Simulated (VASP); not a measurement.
# CdPt (P4/mmm) in VASP: a series of runs

Runs on CdPt. Level: r2SCAN. Tasks: single point.

All numbers are computed with VASP 6.6.1; they aren't measurements. Logs are shortened: lines on timing, memory, paths and dates and some standing lists are left out, and cuts for length are marked.

### 1 The cell of the first run

The structure is tetragonal, space group P4/mmm (No. 123). The conventional cell has a = 2.985 Å, b = 2.985 Å, c = 3.846 Å, α = 90.00°, β = 90.00°, γ = 90.00°. Within 3.8 Å of Cd (site symmetry 4/mmm) lie 8 Pt at 2.86 Å and 4 Cd at 2.99 Å. Pt (site symmetry 4/mmm) has 8 Cd at 2.86 Å and 4 Pt at 2.99 Å within 3.8 Å.

### 2 Single point, r2SCAN

Input file POSCAR:

```
CdPt
1.0
    2.9854560000      0.0000000000      0.0000000000
    0.0000000000      2.9854560000      0.0000000000
    0.0000000000      0.0000000000      3.8460530000
Cd Pt
1 1
Direct
    0.0000000000      0.0000000000      0.0000000000
    0.5000000000      0.5000000000      0.5000000000
```

Input file INCAR.step1:

```
PREC     = Accurate       # precision mode
ENCUT    = 520            # plane-wave cutoff, eV
ISMEAR   = -1             # smearing method
SIGMA    = 0.1            # smearing width, eV
LREAL    = F              # projectors in reciprocal space
LASPH    = T              # aspherical terms in the spheres
NELM     = 80             # most SCF steps
NBANDS   = 18             # bands
GGA      = PE             # functional
ALGO     = Normal         # electronic algorithm
EDIFF    = 1E-4           # SCF threshold, eV
LWAVE    = T              # write WAVECAR
LCHARG   = F              # write CHGCAR
```

Input file INCAR.step2:

```
PREC     = Accurate       # precision mode
ENCUT    = 520            # plane-wave cutoff, eV
EDIFF    = 1E-7           # SCF threshold, eV
ISMEAR   = -1             # smearing method
SIGMA    = 0.1            # smearing width, eV
LREAL    = F              # projectors in reciprocal space
LASPH    = T              # aspherical terms in the spheres
NELM     = 80             # most SCF steps
ALGO     = Normal         # electronic algorithm
ISIF     = 2              # what is computed and relaxed
LWAVE    = F              # write WAVECAR
LCHARG   = F              # write CHGCAR
METAGGA  = R2SCAN         # meta-GGA
LMIXTAU  = T            
NBANDS   = 18             # bands
ISTART   = 1
```

Input file KPOINTS:

```
Automatic mesh
0
Gamma
  8 8 6
```

Potentials or basis: VASP PAW PBE potentials, release 64 (Cd, Pt).

On the command line:

```console
$ cat potpaw_PBE.64/Cd/POTCAR potpaw_PBE.64/Pt/POTCAR > POTCAR
$ cp INCAR.step1 INCAR
$ mpirun -np 1 vasp_std > vasp.out
$ cp INCAR.step2 INCAR
$ mpirun -np 1 vasp_std > vasp.out
```

OUTCAR:

```text
PREC = Accurate
   ENCUT = 520
   EDIFF = 1E-7
   ISMEAR = -1
   LREAL = F
   LASPH = T
   NELM = 80
   ISIF = 2
   METAGGA = R2SCAN
   ISTART = 1

 ion  position               nearest neighbor table
   1  0.000  0.000  0.000-   2 2.86   2 2.86   2 2.86   2 2.86   2 2.86   2 2.86   2 2.86   2 2.86

   2  0.500  0.500  0.500-   1 2.86   1 2.86   1 2.86   1 2.86   1 2.86   1 2.86   1 2.86   1 2.86

  LATTYP: Found a simple tetragonal cell.
 ALAT       =     2.9854560000
 C/A-ratio  =     1.2882631665

  Lattice vectors:

 A1 = (   2.9854560000,   0.0000000000,   0.0000000000)
 A2 = (   0.0000000000,   2.9854560000,   0.0000000000)
 A3 = (   0.0000000000,   0.0000000000,   3.8460530000)

Analysis of symmetry for initial positions (statically):
=====================================================================
 Subroutine PRICEL returns:
 Original cell was already a primitive cell.

 Routine SETGRP: Setting up the symmetry group for a
 simple tetragonal supercell.

 Subroutine GETGRP returns: Found 16 space group operations
 (whereof 16 operations were pure point group operations)
 out of a pool of 16 trial point group operations.

The static configuration has the point symmetry D_4h.

Analysis of symmetry for dynamics (positions and initial velocities):
=====================================================================
 Subroutine PRICEL returns:
 Original cell was already a primitive cell.

 Routine SETGRP: Setting up the symmetry group for a
 simple tetragonal supercell.

 Subroutine GETGRP returns: Found 16 space group operations
 (whereof 16 operations were pure point group operations)
 out of a pool of 16 trial point group operations.

The dynamic configuration has the point symmetry D_4h.

 Subroutine INISYM returns: Found 16 space group operations
 (whereof 16 operations are pure point group operations),
 and found     1 'primitive' translations

----------------------------------------------------------------------------------------

                                     Primitive cell

  volume of cell :      34.2797

  direct lattice vectors                    reciprocal lattice vectors
     2.985456000  0.000000000  0.000000000     0.334957206  0.000000000  0.000000000
     0.000000000  2.985456000  0.000000000     0.000000000  0.334957206  0.000000000
     0.000000000  0.000000000  3.846053000     0.000000000  0.000000000  0.260006817

  length of vectors
     2.985456000  2.985456000  3.846053000     0.334957206  0.334957206  0.260006817

  position of ions in fractional coordinates (direct lattice)
     0.000000000  0.000000000  0.000000000
     0.500000000  0.500000000  0.500000000

  ion indices of the primitive-cell ions
   primitive index   ion index
                 1           1
                 2           2

----------------------------------------------------------------------------------------

 KPOINTS: Automatic mesh

Automatic generation of k-mesh.
 Grid dimensions read from file:
 generate k-points for:    8    8    6

 Generating k-lattice:

  Cartesian coordinates                     Fractional coordinates (reciprocal lattice)
     0.041869651  0.000000000  0.000000000     0.125000000  0.000000000  0.000000000
     0.000000000  0.041869651  0.000000000     0.000000000  0.125000000  0.000000000
     0.000000000  0.000000000  0.043334470     0.000000000  0.000000000  0.166666667

  Length of vectors
     0.041869651  0.041869651  0.043334470

  Shift w.r.t. Gamma in fractional coordinates (k-lattice)
     0.000000000  0.000000000  0.000000000

 Subroutine IBZKPT returns following result:
 ===========================================

 Found     60 irreducible k-points:

 Following reciprocal coordinates:
            Coordinates               Weight
  0.000000  0.000000  0.000000      1.000000
  0.125000  0.000000  0.000000      4.000000
  0.250000  0.000000  0.000000      4.000000
  0.375000  0.000000  0.000000      4.000000
  0.500000  0.000000  0.000000      2.000000
  0.125000  0.125000  0.000000      4.000000
[... 16 lines left out ...]
  0.375000  0.125000  0.166667     16.000000
  0.500000  0.125000  0.166667      8.000000
 [... further k-points ...]
   k-points           NKPTS =     60   k-points in BZ     NKDIM =     60   number of bands    NBANDS=     18
   number of dos      NEDOS =    301   number of ions     NIONS =      2
   total plane-waves  NPLWV =  17280
   dimension x,y,z NGX =    24 NGY =   24 NGZ =   30
   dimension x,y,z NGXF=    48 NGYF=   48 NGZF=   60
   ions per type =               1   1
   NGX,Y,Z   is equivalent  to a cutoff of  13.36, 13.36, 12.97 a.u.
   NGXF,Y,Z  is equivalent  to a cutoff of  26.73, 26.73, 25.94 a.u.
 SYSTEM =  unknown system
   PREC   = accura    normal or accurate (medium, high low for compatibility)
   ISTART =      1    job   : 0-new  1-cont  2-samecut
   ICHARG =      0    charge: 1-file 2-atom 10-const
   ISPIN  =      1    spin polarized calculation?
   LNONCOLLINEAR =      F non collinear calculations
   LSORBIT =      F    spin-orbit coupling
   LASPH  =      T    aspherical Exc in radial PAW
   ENCUT  =  520.0 eV  38.22 Ry    6.18 a.u.   5.55  5.55  7.15*2*pi/ulx,y,z
   NELM   =     80;   NELMIN=  2; NELMDL=  0     # of ELM steps
   EDIFF  = 0.1E-06   stopping-criterion for ELM
   LREAL  =      F    real-space projection
   EDIFFG = 0.1E-05   stopping-criterion for IOM
   NSW    =      0    number of steps for IOM
   IBRION =     -1    ionic relax: 0-MD 1-quasi-New 2-CG
   NFREE  =      0    steps in history (QN), initial steepest desc. (CG)
   ISIF   =      2    stress and relaxation
   ISYM   =      2    0-nonsym 1-usesym 2-fastsym
   POTIM  = 0.5000    time-step for ionic-motion
   TEBEG  =    0.0;   TEEND  =   0.0 temperature during run
   PSTRESS=    0.0 pullay stress
   NELECT =      22.0000    total number of electrons
   NUPDOWN=      -1.0000    fix difference up-down
   EMIN   =  10.00;   EMAX   =-10.00  energy-range for DOS
   EFERMI =   0.00;   METHOD = LEGACY
   ISMEAR =    -1;   SIGMA  =   0.10  broadening in eV -4-tet -1-fermi 0-gaus
   EFERMI_NEDOS =   21; number of points for ismear=-14 and -15
   IALGO  =     38    algorithm
   IMIX   =      4    mixing-type and parameters
     AMIX     =   0.40;   BMIX     =  1.00
     AMIX_MAG =   1.60;   BMIX_MAG =  1.00
  volume/ion in A,a.u.               =      17.14       115.67
  Fermi-wavevector in a.u.,A,eV,Ry     =   1.412115  2.668511 27.130968  1.994070
  Thomas-Fermi vector in A             =   2.533897
   LORBIT       =      0    0 simple, 1 ext, 2 COOP (PROOUT), +10 PAW based schemes
   METAGGA = R2SCAN    functional components
   LHFCALC =     F    Hartree Fock is set to
   AEXX    =    0.0000 exact exchange contribution
   IVDW    =     0    specifies the selected vdW correction
   LEPSILON=     F    determine dielectric tensor
   LRPA    =     F    only Hartree local field effects (RPA)
 non-spin polarized calculation
  energy-cutoff  :      520.00
  volume of cell :       34.28
 maximum number of plane-waves:       942
 NGX is ok and might be reduce to    24
   NGX = 11   NGY = 11   NGZ = 15

 number of electron      22.0000004 magnetization

 Free energy of the ion-electron system (eV)
  ---------------------------------------------------
  ext. energy  EPLUGINS =         0.00000000
  ---------------------------------------------------
  free energy    TOTEN  =       -72.37371107 eV

  energy without entropy =      -72.35626187  energy(sigma->0) =      -72.36498647

 E-fermi :   6.3835     XC(G=0): -13.4207

 val. band max:        6.3611397112   @ k =   0.5000   0.1250   0.5000
 cond. band min:       6.3872715032   @ k =   0.3750   0.2500   0.5000
 fundamental gap:      0.0261317919
 Fermi energy:         6.3835229866

 k-point     1 :       0.0000    0.0000    0.0000
  band No.  band energies     occupation
      1      -3.4651      2.00000
      2      -3.3562      2.00000
      3      -3.1526      2.00000
      4      -2.3238      2.00000
      5      -2.3238      2.00000
      6      -2.0332      2.00000
[... 10 lines left out ...]
     17      22.4414      0.00000
     18      22.6725      0.00000

 k-point     2 :       0.1250    0.0000    0.0000
  band No.  band energies     occupation
      1      -3.3809      2.00000
      2      -3.1088      2.00000
      3      -2.9492      2.00000
      4      -2.3984      2.00000
      5      -2.2958      2.00000
      6      -2.0946      2.00000
[... 10 lines left out ...]
     17      22.5788      0.00000
     18      24.6043      0.00000

 k-point     3 :       0.2500    0.0000    0.0000
  band No.  band energies     occupation
      1      -3.2292      2.00000
      2      -2.7818      2.00000
      3      -2.5734      2.00000
      4      -2.2397      2.00000
      5      -2.2270      2.00000
      6      -1.9799      2.00000
[... 10 lines left out ...]
     17      21.9674      0.00000
     18      23.5389      0.00000

 k-point     4 :       0.3750    0.0000    0.0000
  band No.  band energies     occupation
      1      -3.0975      2.00000
      2      -2.7416      2.00000
      3      -2.4600      2.00000
      4      -2.3804      2.00000
      5      -2.1565      2.00000
      6      -0.5426      2.00000
[... 375 lines left out ...]
      4      -2.3979      2.00000
      5      -2.3702      2.00000
      6      -1.1415      2.00000
[... 10 lines left out ...]
     17      22.6423      0.00000
     18      24.0455      0.00000

 k-point    23 :       0.3750    0.1250    0.1667
  band No.  band energies     occupation
      1      -2.9492      2.00000
      2      -2.9170      2.00000
      3      -2.5678      2.00000
      4      -2.3888      2.00000
      5      -2.3214      2.00000
      6       0.2294      2.00000
[... 10 lines left out ...]
     17      21.7489      0.00000
     18      22.5542      0.00000

 k-point    24 :       0.5000    0.1250    0.1667
  band No.  band energies     occupation
      1      -3.0159      2.00000
      2      -2.8836      2.00000
      3      -2.6329      2.00000
      4      -2.3548      2.00000
      5      -2.2359      2.00000
      6       1.3969      2.00000
[... 10 lines left out ...]
     17      20.1776      0.00000
     18      21.2471      0.00000

 [... further k-points ...]
[... 5 lines left out ...]
  --------------------------------------------------------------------------------------
  -------------------------------------------------------------------------------------
  Total       -0.0309578     -0.0309578      0.1197598      0.0000000      0.0000000      0.0000000
  in kB       -1.4469193     -1.4469193      5.5973835      0.0000000      0.0000000      0.0000000
  external PRESSURE =       0.9011817 kB  Pullay stress =       0.0000000 kB

 VOLUME and BASIS-vectors are now :
 -----------------------------------------------------------------------------
  energy-cutoff  :      520.00
  volume of cell :       34.28
      direct lattice vectors                 reciprocal lattice vectors
     2.985456000  0.000000000  0.000000000     0.334957206  0.000000000  0.000000000
     0.000000000  2.985456000  0.000000000     0.000000000  0.334957206  0.000000000
     0.000000000  0.000000000  3.846053000     0.000000000  0.000000000  0.260006817

 POSITION                                       TOTAL-FORCE (eV/Angst)
 -----------------------------------------------------------------------------------
      0.00000      0.00000      0.00000         0.000000      0.000000      0.000000
      1.49273      1.49273      1.92303         0.000000      0.000000      0.000000
 -----------------------------------------------------------------------------------
    total drift:                                0.000000      0.000000     -0.000000

  FREE ENERGIE OF THE ION-ELECTRON SYSTEM (eV)
  ---------------------------------------------------
  free  energy   TOTEN  =       -72.3737110745 eV

  energy  without entropy=      -72.3562618705  energy(sigma->0) =      -72.36498647
```

Run time: 41 s. Hardware: 1 thread of Intel Xeon 6975P-C (Granite Rapids), shared host; peak memory 0.17 GiB.

What came out:

* Free energy: -72.3737 eV
* Pressure: 0.1 GPa
* Band gap on the k mesh: zero (band 11 reaches 10.63 eV, above the bottom of band 12 at 4.79 eV)

Stress tensor (GPa, compression positive):
```
-0.14  0.00  0.00
 0.00 -0.14  0.00
 0.00  0.00  0.56
```

Levels at points of the mesh, in eV from the Fermi level:
| k point | band 7 | band 8 | band 9 | band 10 | band 11 | band 12 | band 13 | band 14 | band 15 | band 16 |
| --- | --- | --- | --- | --- | --- | --- | --- | --- | --- | --- |
| (0.00, 0.00, 0.00) | -4.16 | -3.64 | -1.52 | -1.52 | -1.03 | 1.94 | 7.73 | 9.05 | 9.05 | 15.98 |
| (0.50, 0.00, 0.00) | -4.02 | -3.87 | -3.31 | -2.43 | -1.72 | 0.92 | 9.20 | 9.27 | 10.56 | 11.25 |
| (0.50, 0.50, 0.00) | -2.34 | -2.34 | -2.19 | 0.02 | 0.16 | 0.16 | 4.80 | 6.18 | 10.00 | 10.96 |
| (0.00, 0.00, 0.50) | -5.87 | -4.42 | -2.38 | -2.23 | -2.23 | -1.11 | 14.03 | 14.10 | 14.10 | 14.24 |
| (0.50, 0.00, 0.50) | -3.88 | -1.96 | -1.55 | -1.51 | -1.44 | -0.90 | 2.64 | 4.05 | 14.64 | 14.95 |
| (0.50, 0.50, 0.50) | -4.45 | -4.45 | -1.70 | 0.03 | 4.25 | 5.27 | 5.27 | 5.57 | 6.19 | 6.54 |

Caveat: the PAW data sets were made with another functional, which shifts forces and pressure a little; spin-orbit coupling is left out, which moves the levels of the heavy elements.

(Continued in part 2 of 3.)
